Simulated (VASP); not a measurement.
# YGa15N16 (a cell with a defect) in VASP: relaxation of the atoms with PBE

Aim: the relaxation of the atoms of YGa15N16 (a cell with a defect) with PBE.

Everything below comes from runs of VASP 6.6.1. Logs are shortened: lines on timing, memory, paths and dates and some standing lists are left out, and cuts for length are marked.

## Step 1: The cell of the first run

The cell holds a defect, 32 atoms: a = 7.878 Å, b = 7.878 Å, c = 7.878 Å, α = 109.47°, β = 109.47°, γ = 109.47°.

## Step 2: Relaxation of the atoms, PBE

INCAR reads:

```
PREC     = Accurate       # precision mode
ENCUT    = 520            # plane-wave cutoff, eV
EDIFF    = 1E-6           # SCF threshold, eV
ISMEAR   = 0              # smearing method
SIGMA    = 0.01           # smearing width, eV
LREAL    = Auto         
LASPH    = True           # aspherical terms in the spheres
NELM     = 60             # most SCF steps
ALGO     = Normal         # electronic algorithm
ISIF     = 2              # what is computed and relaxed
LWAVE    = False          # write WAVECAR
LCHARG   = False          # write CHGCAR
GGA      = PE             # functional
IBRION   = 2              # ionic algorithm
NSW      = 65             # ionic steps
EDIFFG   = -0.025         # ionic threshold
KPAR     = 4
```

KPOINTS reads:

```
Automatic mesh
0
Gamma
  3 3 3
```

POSCAR reads:

```
YGa15N16
1.0
    4.5484769843      4.5484769843     -4.5484769843
   -4.5484769843     -4.5484769843     -4.5484769843
   -4.5484769843      4.5484769843      4.5484769843
Y Ga N
1 15 16
Direct
    0.2500000000      0.0000000000      0.7500000000
    0.5000000000      0.7500000000      0.7500000000
    0.7500000000      0.5000000000      0.7500000000
    0.7500000000      0.0000000000      0.2500000000
    0.0000000000      1.0000000000      0.0000000000
    0.2500000000      0.7500000000      0.0000000000
    0.5000000000      0.5000000000      0.0000000000
    0.7500000000      0.2500000000      0.0000000000
    0.0000000000      0.2500000000      0.7500000000
    0.5000000000      0.0000000000      0.5000000000
    0.7500000000      0.7500000000      0.5000000000
    0.0000000000      0.7500000000      0.2500000000
    0.2500000000      0.5000000000      0.2500000000
    0.5000000000      0.2500000000      0.2500000000
    0.0000000000      0.5000000000      0.5000000000
    0.2500000000      0.2500000000      0.5000000000
    0.2500000000      0.0000000000      0.0000000000
    0.5000000000      0.7500000000      0.0000000000
    0.7500000000      0.5000000000      0.0000000000
    0.7500000000      0.0000000000      0.5000000000
    0.0000000000      0.0000000000      0.2500000000
    0.2500000000      0.7500000000      0.2500000000
    0.5000000000      0.5000000000      0.2500000000
    0.7500000000      0.2500000000      0.2500000000
    0.0000000000      0.2500000000      0.0000000000
    0.5000000000      0.0000000000      0.7500000000
    0.7500000000      0.7500000000      0.7500000000
    0.0000000000      0.7500000000      0.5000000000
    0.2500000000      0.5000000000      0.5000000000
    0.5000000000      0.2500000000      0.5000000000
    0.0000000000      0.5000000000      0.7500000000
    0.2500000000      0.2500000000      0.7500000000
```

Potentials or basis: VASP PAW PBE potentials, release 64 (Y_sv, Ga_d, N).

Launch:

```bash
$ cat potpaw_PBE.64/Y_sv/POTCAR potpaw_PBE.64/Ga_d/POTCAR potpaw_PBE.64/N/POTCAR > POTCAR
$ mpirun -np 4 vasp_std > vasp.out
```

OUTCAR:

```text
PREC = Accurate
   ENCUT = 520
   EDIFF = 1E-6
   ISMEAR = 0
   LREAL = Auto
   LASPH = True
   NELM = 60
   ISIF = 2
   GGA = PE
   IBRION = 2
   NSW = 65
   EDIFFG = -0.025

 ion  position               nearest neighbor table
   1  0.250  0.000  0.750-  17 1.97  26 1.97  28 1.97  32 1.97   8 3.22   9 3.22  10 3.22  14 3.22
                            16 3.22   2 3.22   5 3.22   6 3.22   7 3.22  12 3.22  15 3.22  11 3.22
   2  0.500  0.750  0.750-  18 1.97  26 1.97  27 1.97  29 1.97   1 3.22
   3  0.750  0.500  0.750-  19 1.97  27 1.97  30 1.97  31 1.97
   4  0.750  0.000  0.250-  18 1.97  20 1.97  21 1.97  24 1.97
   5  0.000  0.000  0.000-  17 1.97  21 1.97  25 1.97  27 1.97   1 3.22
   6  0.250  0.750  0.000-  17 1.97  18 1.97  22 1.97  31 1.97   1 3.22
   7  0.500  0.500  0.000-  18 1.97  19 1.97  23 1.97  32 1.97   1 3.22
   8  0.750  0.250  0.000-  19 1.97  24 1.97  25 1.97  26 1.97   1 3.22
   9  0.000  0.250  0.750-  20 1.97  25 1.97  31 1.97  32 1.97   1 3.22
  10  0.500  0.000  0.500-  20 1.97  22 1.97  26 1.97  30 1.97   1 3.22
  11  0.750  0.750  0.500-  20 1.97  23 1.97  27 1.97  28 1.97   1 3.22
  12  0.000  0.750  0.250-  19 1.97  21 1.97  22 1.97  28 1.97   1 3.22
  13  0.250  0.500  0.250-  22 1.97  23 1.97  25 1.97  29 1.97
  14  0.500  0.250  0.250-  17 1.97  23 1.97  24 1.97  30 1.97   1 3.22
  15  0.000  0.500  0.500-  24 1.97  28 1.97  29 1.97  31 1.97   1 3.22
  16  0.250  0.250  0.500-  21 1.97  29 1.97  30 1.97  32 1.97   1 3.22
  17  0.250  0.000  0.000-   1 1.97   5 1.97   6 1.97  14 1.97
  18  0.500  0.750  0.000-   2 1.97   4 1.97   6 1.97   7 1.97
  19  0.750  0.500  0.000-   3 1.97   7 1.97   8 1.97  12 1.97
  20  0.750  0.000  0.500-   4 1.97   9 1.97  10 1.97  11 1.97
  21  0.000  0.000  0.250-   4 1.97   5 1.97  12 1.97  16 1.97
  22  0.250  0.750  0.250-   6 1.97  10 1.97  12 1.97  13 1.97
[... 8 lines left out ...]
  31  0.000  0.500  0.750-   3 1.97   6 1.97   9 1.97  15 1.97
  32  0.250  0.250  0.750-   1 1.97   7 1.97   9 1.97  16 1.97

  LATTYP: Found a body centered cubic cell.
 ALAT       =     9.0969539686

  Lattice vectors:

 A1 = (   4.5484769843,   4.5484769843,  -4.5484769843)
 A2 = (  -4.5484769843,  -4.5484769843,  -4.5484769843)
 A3 = (  -4.5484769843,   4.5484769843,   4.5484769843)

Analysis of symmetry for initial positions (statically):
=====================================================================
 Subroutine PRICEL returns:
 Original cell was already a primitive cell.

 Routine SETGRP: Setting up the symmetry group for a
 body centered cubic supercell.

 Subroutine GETGRP returns: Found 24 space group operations
 (whereof  2 operations were pure point group operations)
 out of a pool of 48 trial point group operations.

The static configuration has the point symmetry C_1h.
 The point group associated with its full space group is T_d .

Analysis of symmetry for dynamics (positions and initial velocities):
=====================================================================
 Subroutine PRICEL returns:
 Original cell was already a primitive cell.

 Routine SETGRP: Setting up the symmetry group for a
 body centered cubic supercell.

 Subroutine GETGRP returns: Found 24 space group operations
 (whereof  2 operations were pure point group operations)
 out of a pool of 48 trial point group operations.

The dynamic configuration has the point symmetry C_1h.
 The point group associated with its full space group is T_d .

 Subroutine INISYM returns: Found 24 space group operations
 (whereof  2 operations are pure point group operations),
 and found     1 'primitive' translations

----------------------------------------------------------------------------------------

                                     Primitive cell

  volume of cell :     376.4073

  direct lattice vectors                    reciprocal lattice vectors
     4.548476984  4.548476984 -4.548476984     0.000000000  0.109926906 -0.109926906
    -4.548476984 -4.548476984 -4.548476984    -0.109926906  0.000000000 -0.109926906
    -4.548476984  4.548476984  4.548476984    -0.109926906  0.109926906  0.000000000

  length of vectors
     7.878193234  7.878193234  7.878193234     0.155460121  0.155460121  0.155460121

  position of ions in fractional coordinates (direct lattice)
     0.250000000  0.000000000  0.750000000
     0.500000000  0.750000000  0.750000000
     0.750000000  0.500000000  0.750000000
     0.750000000  0.000000000  0.250000000
     0.000000000  0.000000000  0.000000000
     0.250000000  0.750000000  0.000000000
[... 24 lines left out ...]
     0.000000000  0.500000000  0.750000000
     0.250000000  0.250000000  0.750000000

  ion indices of the primitive-cell ions
   primitive index   ion index
                 1           1
                 2           2
                 3           3
                 4           4
                 5           5
                 6           6
[... 24 lines left out ...]
                31          31
                32          32

----------------------------------------------------------------------------------------

 KPOINTS: Automatic mesh

Automatic generation of k-mesh.
 Grid dimensions read from file:
 generate k-points for:    3    3    3

 Generating k-lattice:

  Cartesian coordinates                     Fractional coordinates (reciprocal lattice)
     0.000000000  0.036642302 -0.036642302     0.333333333  0.000000000  0.000000000
    -0.036642302  0.000000000 -0.036642302     0.000000000  0.333333333  0.000000000
    -0.036642302  0.036642302  0.000000000     0.000000000  0.000000000  0.333333333

  Length of vectors
     0.051820040  0.051820040  0.051820040

  Shift w.r.t. Gamma in fractional coordinates (k-lattice)
     0.000000000  0.000000000  0.000000000

 Subroutine IBZKPT returns following result:
 ===========================================

 Found      4 irreducible k-points:

 Following reciprocal coordinates:
            Coordinates               Weight
  0.000000  0.000000  0.000000      1.000000
  0.333333  0.000000  0.000000     12.000000
  0.333333  0.333333  0.000000      8.000000
 -0.333333  0.333333  0.333333      6.000000
   k-points           NKPTS =      4   k-points in BZ     NKDIM =      4   number of bands    NBANDS=    171
   number of dos      NEDOS =    301   number of ions     NIONS =     32
   total plane-waves  NPLWV = 216000
   dimension x,y,z NGX =    60 NGY =   60 NGZ =   60
   dimension x,y,z NGXF=   120 NGYF=  120 NGZF=  120
   ions per type =               1  15  16
   NGX,Y,Z   is equivalent  to a cutoff of  12.66, 12.66, 12.66 a.u.
   NGXF,Y,Z  is equivalent  to a cutoff of  25.32, 25.32, 25.32 a.u.
 SYSTEM =  unknown system
   PREC   = accura    normal or accurate (medium, high low for compatibility)
   ISTART =      0    job   : 0-new  1-cont  2-samecut
   ICHARG =      2    charge: 1-file 2-atom 10-const
   ISPIN  =      1    spin polarized calculation?
   LNONCOLLINEAR =      F non collinear calculations
   LSORBIT =      F    spin-orbit coupling
   LASPH  =      T    aspherical Exc in radial PAW
   ENCUT  =  520.0 eV  38.22 Ry    6.18 a.u.  14.65 14.65 14.65*2*pi/ulx,y,z
   NELM   =     60;   NELMIN=  2; NELMDL= -5     # of ELM steps
   EDIFF  = 0.1E-05   stopping-criterion for ELM
   LREAL  =      T    real-space projection
   EDIFFG = -.3E-01   stopping-criterion for IOM
   NSW    =     65    number of steps for IOM
   IBRION =      2    ionic relax: 0-MD 1-quasi-New 2-CG
   NFREE  =      1    steps in history (QN), initial steepest desc. (CG)
   ISIF   =      2    stress and relaxation
   ISYM   =      2    0-nonsym 1-usesym 2-fastsym
   POTIM  = 0.5000    time-step for ionic-motion
   TEBEG  =    0.0;   TEEND  =   0.0 temperature during run
   PSTRESS=    0.0 pullay stress
   NELECT =     286.0000    total number of electrons
   NUPDOWN=      -1.0000    fix difference up-down
   EMIN   =  10.00;   EMAX   =-10.00  energy-range for DOS
   EFERMI =   0.00;   METHOD = LEGACY
   ISMEAR =     0;   SIGMA  =   0.01  broadening in eV -4-tet -1-fermi 0-gaus
   EFERMI_NEDOS =   21; number of points for ismear=-14 and -15
   IALGO  =     38    algorithm
   IMIX   =      4    mixing-type and parameters
     AMIX     =   0.40;   BMIX     =  1.00
     AMIX_MAG =   1.60;   BMIX_MAG =  1.00
  volume/ion in A,a.u.               =      11.76        79.38
  Fermi-wavevector in a.u.,A,eV,Ry     =   1.493863  2.822992 30.363134  2.231627
  Thomas-Fermi vector in A             =   2.606209
   LORBIT       =      0    0 simple, 1 ext, 2 COOP (PROOUT), +10 PAW based schemes
   GGA     = PE    functional components
   LHFCALC =     F    Hartree Fock is set to
   AEXX    =    0.0000 exact exchange contribution
   IVDW    =     0    specifies the selected vdW correction
   LEPSILON=     F    determine dielectric tensor
   LRPA    =     F    only Hartree local field effects (RPA)
 conjugate gradient relaxation of ions
 non-spin polarized calculation
 Gauss-broadening in eV      SIGMA  =   0.01
  energy-cutoff  :      520.00
  volume of cell :      376.41
 maximum number of plane-waves:     10158
 NGX is ok and might be reduce to    60
   NGX = 29   NGY = 29   NGZ = 29

--------------------------------------- Ionic step        1  -------------------------------------------

 number of electron     286.0000312 magnetization

 Free energy of the ion-electron system (eV)
  ---------------------------------------------------
  ext. energy  EPLUGINS =         0.00000000
  ---------------------------------------------------
  free energy    TOTEN  =      -196.64079274 eV

  energy without entropy =     -196.64079274  energy(sigma->0) =     -196.64079274

------------------------ aborting loop because EDIFF is reached ----------------------------------------

  FORCE on cell =-STRESS in cart. coord.  units (eV):
  Direction    XX          YY          ZZ          XY          YZ          ZX
  --------------------------------------------------------------------------------------
  -------------------------------------------------------------------------------------
  Total       17.9257703     17.9257703     17.9257703      0.0000000      0.0000000      0.0000000
  in kB       76.3010323     76.3010323     76.3010323      0.0000000      0.0000000      0.0000000
  external PRESSURE =      76.3010323 kB  Pullay stress =       0.0000000 kB
[... 513 lines left out ...]
  energy  without entropy=     -198.7760080804  energy(sigma->0) =     -198.77600808

--------------------------------------- Ionic step        9  -------------------------------------------

 number of electron     286.0000080 magnetization

 Free energy of the ion-electron system (eV)
  ---------------------------------------------------
  ext. energy  EPLUGINS =         0.00000000
  ---------------------------------------------------
  free energy    TOTEN  =      -198.77695848 eV

  energy without entropy =     -198.77695848  energy(sigma->0) =     -198.77695848

 E-fermi :   5.0203     XC(G=0): -11.5552

 val. band max:        4.9410621518   @ k =   0.0000   0.0000   0.0000
 cond. band min:       6.7399165792   @ k =   0.0000   0.0000   0.0000
 fundamental gap:      1.7988544274
 Fermi energy:         5.0203320157

 k-point     1 :       0.0000    0.0000    0.0000
  band No.  band energies     occupation
      1     -34.9863      2.00000
      2     -15.4159      2.00000
      3     -15.4159      2.00000
      4     -15.4159      2.00000
      5     -10.6672      2.00000
      6      -9.8959      2.00000
[... 621 lines left out ...]
    154      10.2569      0.00000
    155      10.3411      0.00000
 [bands above 155 left out]

------------------------ aborting loop because EDIFF is reached ----------------------------------------

  FORCE on cell =-STRESS in cart. coord.  units (eV):
  Direction    XX          YY          ZZ          XY          YZ          ZX
  --------------------------------------------------------------------------------------
  -------------------------------------------------------------------------------------
  Total       12.6984373     12.6984373     12.6984373      0.0000000      0.0000000      0.0000000
  in kB       54.0508921     54.0508921     54.0508921      0.0000000      0.0000000      0.0000000
  external PRESSURE =      54.0508921 kB  Pullay stress =       0.0000000 kB
[... 47 lines left out ...]
  FREE ENERGIE OF THE ION-ELECTRON SYSTEM (eV)
  ---------------------------------------------------
  free  energy   TOTEN  =      -198.7769584762 eV

  energy  without entropy=     -198.7769584762  energy(sigma->0) =     -198.77695848

 reached required accuracy - stopping structural energy minimisation
```

Wall time 12 min (4 MPI ranks of Intel Xeon 6975P-C (Granite Rapids), shared host); peak memory 0.69 GiB.

What came out:

```
Free energy                  : -198.7770 eV
Energy gained by relaxing    : 66.8 meV/atom
Ionic steps                  : 9
Pressure after relaxing      : 5.4 GPa
Largest force after relaxing : 0.024 eV/Å
Band gap on the k mesh       : 1.80 eV
```

Forces in eV/Å, atoms in the order of the input:
```
Y    0.000  0.000  0.000
Ga   0.006  0.006 -0.006
Ga   0.000  0.000  0.000
Ga   0.000  0.000  0.000
Ga  -0.006  0.006  0.006
Ga  -0.006  0.006  0.006
Ga  -0.006 -0.006 -0.006
Ga   0.006  0.006 -0.006
Ga  -0.006 -0.006 -0.006
Ga   0.006  0.006 -0.006
Ga   0.006 -0.006  0.006
Ga   0.006 -0.006  0.006
Ga   0.000  0.000  0.000
Ga  -0.006  0.006  0.006
Ga   0.006 -0.006  0.006
Ga  -0.006 -0.006 -0.006
N    0.014 -0.014 -0.014
N    0.008  0.002  0.008
N   -0.008  0.008 -0.002
N   -0.008 -0.002  0.008
N    0.008 -0.002 -0.008
N    0.002 -0.008 -0.008
N   -0.002  0.008 -0.008
N   -0.008  0.002 -0.008
N   -0.002 -0.008  0.008
N   -0.014 -0.014  0.014
N   -0.008 -0.008  0.002
N   -0.014  0.014 -0.014
N    0.002  0.008  0.008
N    0.008 -0.008 -0.002
N    0.008  0.008  0.002
N    0.014  0.014  0.014
```

The path:
```csv
step,energy change (eV),largest force (eV/Å),pressure (GPa)
1,0.0000,5.4606,7.63
2,-1.7368,1.3831,5.41
3,-1.9263,0.7000,5.60
4,-2.1088,0.1624,5.37
5,-2.1111,0.1881,5.36
6,-2.1297,0.0699,5.39
7,-2.1305,0.0985,5.40
8,-2.1352,0.0406,5.40
9,-2.1362,0.0242,5.41
```

Final structure:
```xyz
32
Lattice="4.5485 4.5485 -4.5485 -4.5485 -4.5485 -4.5485 -4.5485 4.5485 4.5485" Properties=species:S:1:pos:R:3 pbc="T T T"
Y    -2.2742    4.5485    2.2742
Ga   -4.5156    2.3072   -2.2899
Ga   -2.2742    4.5485   -2.2742
Ga    2.2742    4.5485   -2.2742
Ga    4.5156    4.5641   -4.5156
Ga   -2.2899   -2.2413   -4.5156
Ga   -0.0329   -0.0156   -4.5814
Ga    2.2898    2.3072   -4.5814
Ga   -0.0329    6.7898   -2.2898
Ga    0.0329    4.5641   -0.0329
Ga   -2.2586    2.2413   -4.5156
Ga    0.0329    2.2413   -6.8071
Ga   -2.2742    0.0000   -2.2742
Ga   -0.0329    2.3072   -2.2586
Ga    0.0329    4.5329   -4.5156
Ga   -2.2898    2.2413   -0.0329
N     1.0150    1.2592   -1.0150
N    -1.1590   -1.1471   -5.7074
N    -3.3895    5.6638   -1.1272
N     1.1590    5.6955   -1.1590
N     3.3895    5.6955   -3.3895
N    -3.4213   -1.1153   -3.3895
N    -1.1272    1.1153   -3.3895
N     1.1590    3.4014   -3.3895
N    -1.1272   -1.1153   -1.1590
N    -1.0150    5.8077    1.0150
N    -3.3895    3.4332   -3.4213
N    -1.0150    3.2892   -5.5635
N    -3.4213    1.1153   -1.1590
N    -1.1590    3.4332   -1.1272
N    -1.1590    5.6638   -3.4213
N    -3.5335    3.2892    1.0150
```
